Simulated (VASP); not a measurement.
# YHg (Pm-3m) in VASP: a series of runs

The runs below take YHg through single point, with r2SCAN.

All numbers are computed with VASP 6.6.1; they aren't measurements. Logs are shortened: lines on timing, memory, paths and dates and some standing lists are left out, and cuts for length are marked.

## (1) The cell of the first run

The structure is cubic, space group Pm-3m (No. 221). The conventional cell has a = 3.629 Å, b = 3.629 Å, c = 3.629 Å, α = 90.00°, β = 90.00°, γ = 90.00°. Y (site symmetry m-3m) has 8 Hg at 3.14 Å and 6 Y at 3.63 Å within 4.1 Å. Hg (site symmetry m-3m) has 8 Y at 3.14 Å and 6 Hg at 3.63 Å within 4.1 Å.

## (2) Single point, r2SCAN (23.90 Å³/atom)

POSCAR

```
YHg
1.0
    3.6290685444      0.0000000000      0.0000000000
    0.0000000000      3.6290685444      0.0000000000
    0.0000000000      0.0000000000      3.6290685444
Y Hg
1 1
Direct
    0.5000000000      0.5000000000      0.5000000000
    0.0000000000      0.0000000000      0.0000000000
```

INCAR.step1

```
  ALGO = Normal
  EDIFF = 1E-4
  ENCUT = 520
  GGA = PE
  ISMEAR = 0
  LASPH = T
  LCHARG = F
  LREAL = F
  LWAVE = T
  NBANDS = 18
  NELM = 60
  PREC = Accurate
  SIGMA = 0.1
```

INCAR.step2

```
  ALGO = Normal
  EDIFF = 1E-7
  ENCUT = 520
  ISIF = 2
  ISMEAR = 0
  ISTART = 1
  LASPH = T
  LCHARG = F
  LMIXTAU = T
  LREAL = F
  LWAVE = F
  METAGGA = R2SCAN
  NBANDS = 18
  NELM = 60
  PREC = Accurate
  SIGMA = 0.1
```

KPOINTS

```
k-points
0
Gamma
  12 12 12
```

Potentials or basis: VASP PAW PBE potentials, release 64 (Y_sv, Hg).

Started as:

```
$ cat potpaw_PBE.64/Y_sv/POTCAR potpaw_PBE.64/Hg/POTCAR > POTCAR
$ cp INCAR.step1 INCAR
$ mpirun -np 1 vasp_std > vasp.out
$ cp INCAR.step2 INCAR
$ mpirun -np 1 vasp_std > vasp.out
```

OUTCAR:

```text
EDIFF = 1E-7
   ENCUT = 520
   ISIF = 2
   ISMEAR = 0
   ISTART = 1
   LASPH = T
   LREAL = F
   METAGGA = R2SCAN
   NELM = 60
   PREC = Accurate

 ion  position               nearest neighbor table
   1  0.500  0.500  0.500-   2 3.14   2 3.14   2 3.14   2 3.14   2 3.14   2 3.14   2 3.14   2 3.14

   2  0.000  0.000  0.000-   1 3.14   1 3.14   1 3.14   1 3.14   1 3.14   1 3.14   1 3.14   1 3.14

  LATTYP: Found a simple cubic cell.
 ALAT       =     3.6290685444

  Lattice vectors:

 A1 = (   3.6290685444,   0.0000000000,   0.0000000000)
 A2 = (   0.0000000000,   3.6290685444,   0.0000000000)
 A3 = (   0.0000000000,   0.0000000000,   3.6290685444)

Analysis of symmetry for initial positions (statically):
=====================================================================
 Subroutine PRICEL returns:
 Original cell was already a primitive cell.

 Routine SETGRP: Setting up the symmetry group for a
 simple cubic supercell.

 Subroutine GETGRP returns: Found 48 space group operations
[... 9 lines left out ...]

 Routine SETGRP: Setting up the symmetry group for a
 simple cubic supercell.

 Subroutine GETGRP returns: Found 48 space group operations
[... 11 lines left out ...]
                                     Primitive cell

  volume of cell :      47.7953

  direct lattice vectors                    reciprocal lattice vectors
     3.629068544  0.000000000  0.000000000     0.275552800  0.000000000  0.000000000
     0.000000000  3.629068544  0.000000000     0.000000000  0.275552800  0.000000000
     0.000000000  0.000000000  3.629068544     0.000000000  0.000000000  0.275552800

  length of vectors
     3.629068544  3.629068544  3.629068544     0.275552800  0.275552800  0.275552800

  position of ions in fractional coordinates (direct lattice)
[... 8 lines left out ...]
----------------------------------------------------------------------------------------

 KPOINTS: k-points

Automatic generation of k-mesh.
 Grid dimensions read from file:
 generate k-points for:   12   12   12

 Generating k-lattice:

  Cartesian coordinates                     Fractional coordinates (reciprocal lattice)
     0.022962733  0.000000000  0.000000000     0.083333333  0.000000000  0.000000000
     0.000000000  0.022962733  0.000000000     0.000000000  0.083333333  0.000000000
     0.000000000  0.000000000  0.022962733     0.000000000  0.000000000  0.083333333

  Length of vectors
     0.022962733  0.022962733  0.022962733

  Shift w.r.t. Gamma in fractional coordinates (k-lattice)
     0.000000000  0.000000000  0.000000000

 Subroutine IBZKPT returns following result:
 ===========================================

 Found     84 irreducible k-points:

 Following reciprocal coordinates:
            Coordinates               Weight
  0.000000  0.000000  0.000000      1.000000
  0.083333  0.000000  0.000000      6.000000
  0.166667  0.000000  0.000000      6.000000
  0.250000  0.000000  0.000000      6.000000
  0.333333  0.000000  0.000000      6.000000
  0.416667  0.000000  0.000000      6.000000
[... 16 lines left out ...]
  0.333333  0.333333  0.000000     12.000000
  0.416667  0.333333  0.000000     24.000000
 [... further k-points ...]
   k-points           NKPTS =     84   k-points in BZ     NKDIM =     84   number of bands    NBANDS=     18
   number of dos      NEDOS =    301   number of ions     NIONS =      2
   total plane-waves  NPLWV =  21952
   dimension x,y,z NGX =    28 NGY =   28 NGZ =   28
   dimension x,y,z NGXF=    56 NGYF=   56 NGZF=   56
   ions per type =               1   1
   NGX,Y,Z   is equivalent  to a cutoff of  12.83, 12.83, 12.83 a.u.
   NGXF,Y,Z  is equivalent  to a cutoff of  25.65, 25.65, 25.65 a.u.
 SYSTEM =  unknown system
   PREC   = accura    normal or accurate (medium, high low for compatibility)
   ISTART =      1    job   : 0-new  1-cont  2-samecut
   ICHARG =      0    charge: 1-file 2-atom 10-const
   ISPIN  =      1    spin polarized calculation?
   LNONCOLLINEAR =      F non collinear calculations
   LSORBIT =      F    spin-orbit coupling
   LASPH  =      T    aspherical Exc in radial PAW
   ENCUT  =  520.0 eV  38.22 Ry    6.18 a.u.   6.75  6.75  6.75*2*pi/ulx,y,z
   NELM   =     60;   NELMIN=  2; NELMDL=  0     # of ELM steps
   EDIFF  = 0.1E-06   stopping-criterion for ELM
   LREAL  =      F    real-space projection
   EDIFFG = 0.1E-05   stopping-criterion for IOM
   NSW    =      0    number of steps for IOM
   IBRION =     -1    ionic relax: 0-MD 1-quasi-New 2-CG
   NFREE  =      0    steps in history (QN), initial steepest desc. (CG)
   ISIF   =      2    stress and relaxation
   ISYM   =      2    0-nonsym 1-usesym 2-fastsym
   POTIM  = 0.5000    time-step for ionic-motion
   TEBEG  =    0.0;   TEEND  =   0.0 temperature during run
   PSTRESS=    0.0 pullay stress
   NELECT =      23.0000    total number of electrons
   NUPDOWN=      -1.0000    fix difference up-down
   EMIN   =  10.00;   EMAX   =-10.00  energy-range for DOS
   EFERMI =   0.00;   METHOD = LEGACY
   ISMEAR =     0;   SIGMA  =   0.10  broadening in eV -4-tet -1-fermi 0-gaus
   EFERMI_NEDOS =   21; number of points for ismear=-14 and -15
   IALGO  =     38    algorithm
   IMIX   =      4    mixing-type and parameters
     AMIX     =   0.40;   BMIX     =  1.00
     AMIX_MAG =   1.60;   BMIX_MAG =  1.00
  volume/ion in A,a.u.               =      23.90       161.27
  Fermi-wavevector in a.u.,A,eV,Ry     =   1.282889  2.424308 22.392511  1.645803
  Thomas-Fermi vector in A             =   2.415174
   LORBIT       =      0    0 simple, 1 ext, 2 COOP (PROOUT), +10 PAW based schemes
   METAGGA = R2SCAN    functional components
   LHFCALC =     F    Hartree Fock is set to
   AEXX    =    0.0000 exact exchange contribution
   IVDW    =     0    specifies the selected vdW correction
   LEPSILON=     F    determine dielectric tensor
   LRPA    =     F    only Hartree local field effects (RPA)
 non-spin polarized calculation
 Gauss-broadening in eV      SIGMA  =   0.10
  energy-cutoff  :      520.00
  volume of cell :       47.80
 maximum number of plane-waves:      1328
 NGX is ok and might be reduce to    28
   NGX = 13   NGY = 13   NGZ = 13

 number of electron      22.9999993 magnetization

 Free energy of the ion-electron system (eV)
  ---------------------------------------------------
  ext. energy  EPLUGINS =         0.00000000
  ---------------------------------------------------
  free energy    TOTEN  =       -70.81573923 eV

  energy without entropy =      -70.81041954  energy(sigma->0) =      -70.81307938

 E-fermi :   4.4349     XC(G=0): -11.6049

 val. band max:        4.4158132981   @ k =   0.3333   0.2500   0.0000
 cond. band min:       4.4439048552   @ k =   0.4167   0.4167   0.4167
 fundamental gap:      0.0280915571
 Fermi energy:         4.4349039380

 k-point     1 :       0.0000    0.0000    0.0000
  band No.  band energies     occupation
      1     -40.3465      2.00000
      2     -19.5653      2.00000
      3     -19.5653      2.00000
      4     -19.5653      2.00000
      5      -4.2890      2.00000
      6      -4.0062      2.00000
[... 10 lines left out ...]
     17       9.1250      0.00000
     18       9.1250      0.00000

 k-point     2 :       0.0833    0.0000    0.0000
  band No.  band energies     occupation
      1     -40.3451      2.00000
      2     -19.5867      2.00000
      3     -19.5640      2.00000
      4     -19.5640      2.00000
      5      -4.1840      2.00000
      6      -3.9945      2.00000
[... 10 lines left out ...]
     17       9.9490      0.00000
     18       9.9490      0.00000

 k-point     3 :       0.1667    0.0000    0.0000
  band No.  band energies     occupation
      1     -40.3413      2.00000
      2     -19.6447      2.00000
      3     -19.5602      2.00000
      4     -19.5602      2.00000
      5      -3.9643      2.00000
      6      -3.9623      2.00000
[... 10 lines left out ...]
     17      11.0610      0.00000
     18      11.0610      0.00000

 k-point     4 :       0.2500    0.0000    0.0000
  band No.  band energies     occupation
      1     -40.3361      2.00000
      2     -19.7226      2.00000
      3     -19.5551      2.00000
      4     -19.5551      2.00000
      5      -3.9176      2.00000
      6      -3.8149      2.00000
[... 10 lines left out ...]
     17      12.2558      0.00000
     18      12.2558      0.00000

 k-point     5 :       0.3333    0.0000    0.0000
  band No.  band energies     occupation
      1     -40.3308      2.00000
      2     -19.7992      2.00000
      3     -19.5500      2.00000
      4     -19.5500      2.00000
      5      -3.8721      2.00000
      6      -3.6923      2.00000
[... 10 lines left out ...]
     17      13.5224      0.00000
     18      13.5224      0.00000

 k-point     6 :       0.4167    0.0000    0.0000
  band No.  band energies     occupation
      1     -40.3270      2.00000
      2     -19.8544      2.00000
      3     -19.5462      2.00000
      4     -19.5462      2.00000
      5      -3.8381      2.00000
      6      -3.6060      2.00000
[... 307 lines left out ...]
 k-point    21 :       0.4167    0.2500    0.0000
  band No.  band energies     occupation
      1     -40.3175      2.00000
      2     -19.8254      2.00000
      3     -19.6835      2.00000
      4     -19.5300      2.00000
      5      -3.8199      2.00000
      6      -3.7308      2.00000
[... 10 lines left out ...]
     17      11.2041      0.00000
     18      13.1539      0.00000

 k-point    22 :       0.5000    0.2500    0.0000
  band No.  band energies     occupation
      1     -40.3162      2.00000
      2     -19.8440      2.00000
      3     -19.6809      2.00000
      4     -19.5282      2.00000
      5      -3.8121      2.00000
      6      -3.7496      2.00000
[... 10 lines left out ...]
     17      11.6042      0.00000
     18      12.6727      0.00000

 k-point    23 :       0.3333    0.3333    0.0000
  band No.  band energies     occupation
      1     -40.3163      2.00000
      2     -19.7682      2.00000
      3     -19.7528      2.00000
      4     -19.5274      2.00000
      5      -3.8506      2.00000
      6      -3.7752      2.00000
[... 10 lines left out ...]
     17      10.5118      0.00000
     18      13.0863      0.00000

 k-point    24 :       0.4167    0.3333    0.0000
  band No.  band energies     occupation
      1     -40.3127      2.00000
      2     -19.8108      2.00000
      3     -19.7507      2.00000
      4     -19.5218      2.00000
      5      -3.8701      2.00000
      6      -3.8302      2.00000
[... 10 lines left out ...]
     17      10.7571      0.00000
     18      12.4210      0.00000

 [... further k-points ...]
[... 5 lines left out ...]
  --------------------------------------------------------------------------------------
  -------------------------------------------------------------------------------------
  Total        1.5671037      1.5671037      1.5671037      0.0000000      0.0000000     -0.0000000
  in kB       52.5318641     52.5318641     52.5318641      0.0000000      0.0000000     -0.0000000
  external PRESSURE =      52.5318641 kB  Pullay stress =       0.0000000 kB

 VOLUME and BASIS-vectors are now :
 -----------------------------------------------------------------------------
  energy-cutoff  :      520.00
  volume of cell :       47.80
      direct lattice vectors                 reciprocal lattice vectors
     3.629068544  0.000000000  0.000000000     0.275552800  0.000000000  0.000000000
     0.000000000  3.629068544  0.000000000     0.000000000  0.275552800  0.000000000
     0.000000000  0.000000000  3.629068544     0.000000000  0.000000000  0.275552800

 POSITION                                       TOTAL-FORCE (eV/Angst)
 -----------------------------------------------------------------------------------
      1.81453      1.81453      1.81453         0.000000      0.000000      0.000000
      0.00000      0.00000      0.00000         0.000000      0.000000      0.000000
 -----------------------------------------------------------------------------------
    total drift:                               -0.000000      0.000000      0.000000

  FREE ENERGIE OF THE ION-ELECTRON SYSTEM (eV)
  ---------------------------------------------------
  free  energy   TOTEN  =       -70.8157392271 eV

  energy  without entropy=      -70.8104195356  energy(sigma->0) =      -70.81307938
```

Run time: 3.1 min. Hardware: 1 thread of Intel Xeon Platinum 8488C (Sapphire Rapids), shared host; peak memory 0.24 GiB.

Results:

```yaml
Free_energy: -70.8157 eV
Pressure: 5.3 GPa
Band_gap_on_the_k_mesh: zero (an odd number of electrons rules out a gap without spin polarisation)
```

Levels at points of the mesh, in eV from the Fermi level:
```tsv
k point	band 8	band 9	band 10	band 11	band 12	band 13	band 14	band 15	band 16	band 17
(0.00, 0.00, 0.00)	-7.74	-7.74	-7.74	0.39	0.39	4.18	4.18	4.18	4.69	4.69
(0.50, 0.00, 0.00)	-7.87	-7.67	-5.44	-3.92	0.11	1.10	1.10	3.92	5.26	9.57
(0.50, 0.50, 0.00)	-8.04	-7.28	-4.94	-0.78	-0.78	0.76	3.16	3.16	5.18	6.04
(0.50, 0.50, 0.50)	-7.26	-7.26	-2.35	-2.35	-2.35	-2.02	5.32	5.32	5.99	5.99
```

Caveat: the cell stands under pressure; the PAW data sets were made with another functional, which shifts forces and pressure a little; spin-orbit coupling is left out, which moves the levels of the heavy elements.

(Part 1 of 2 ends here.)
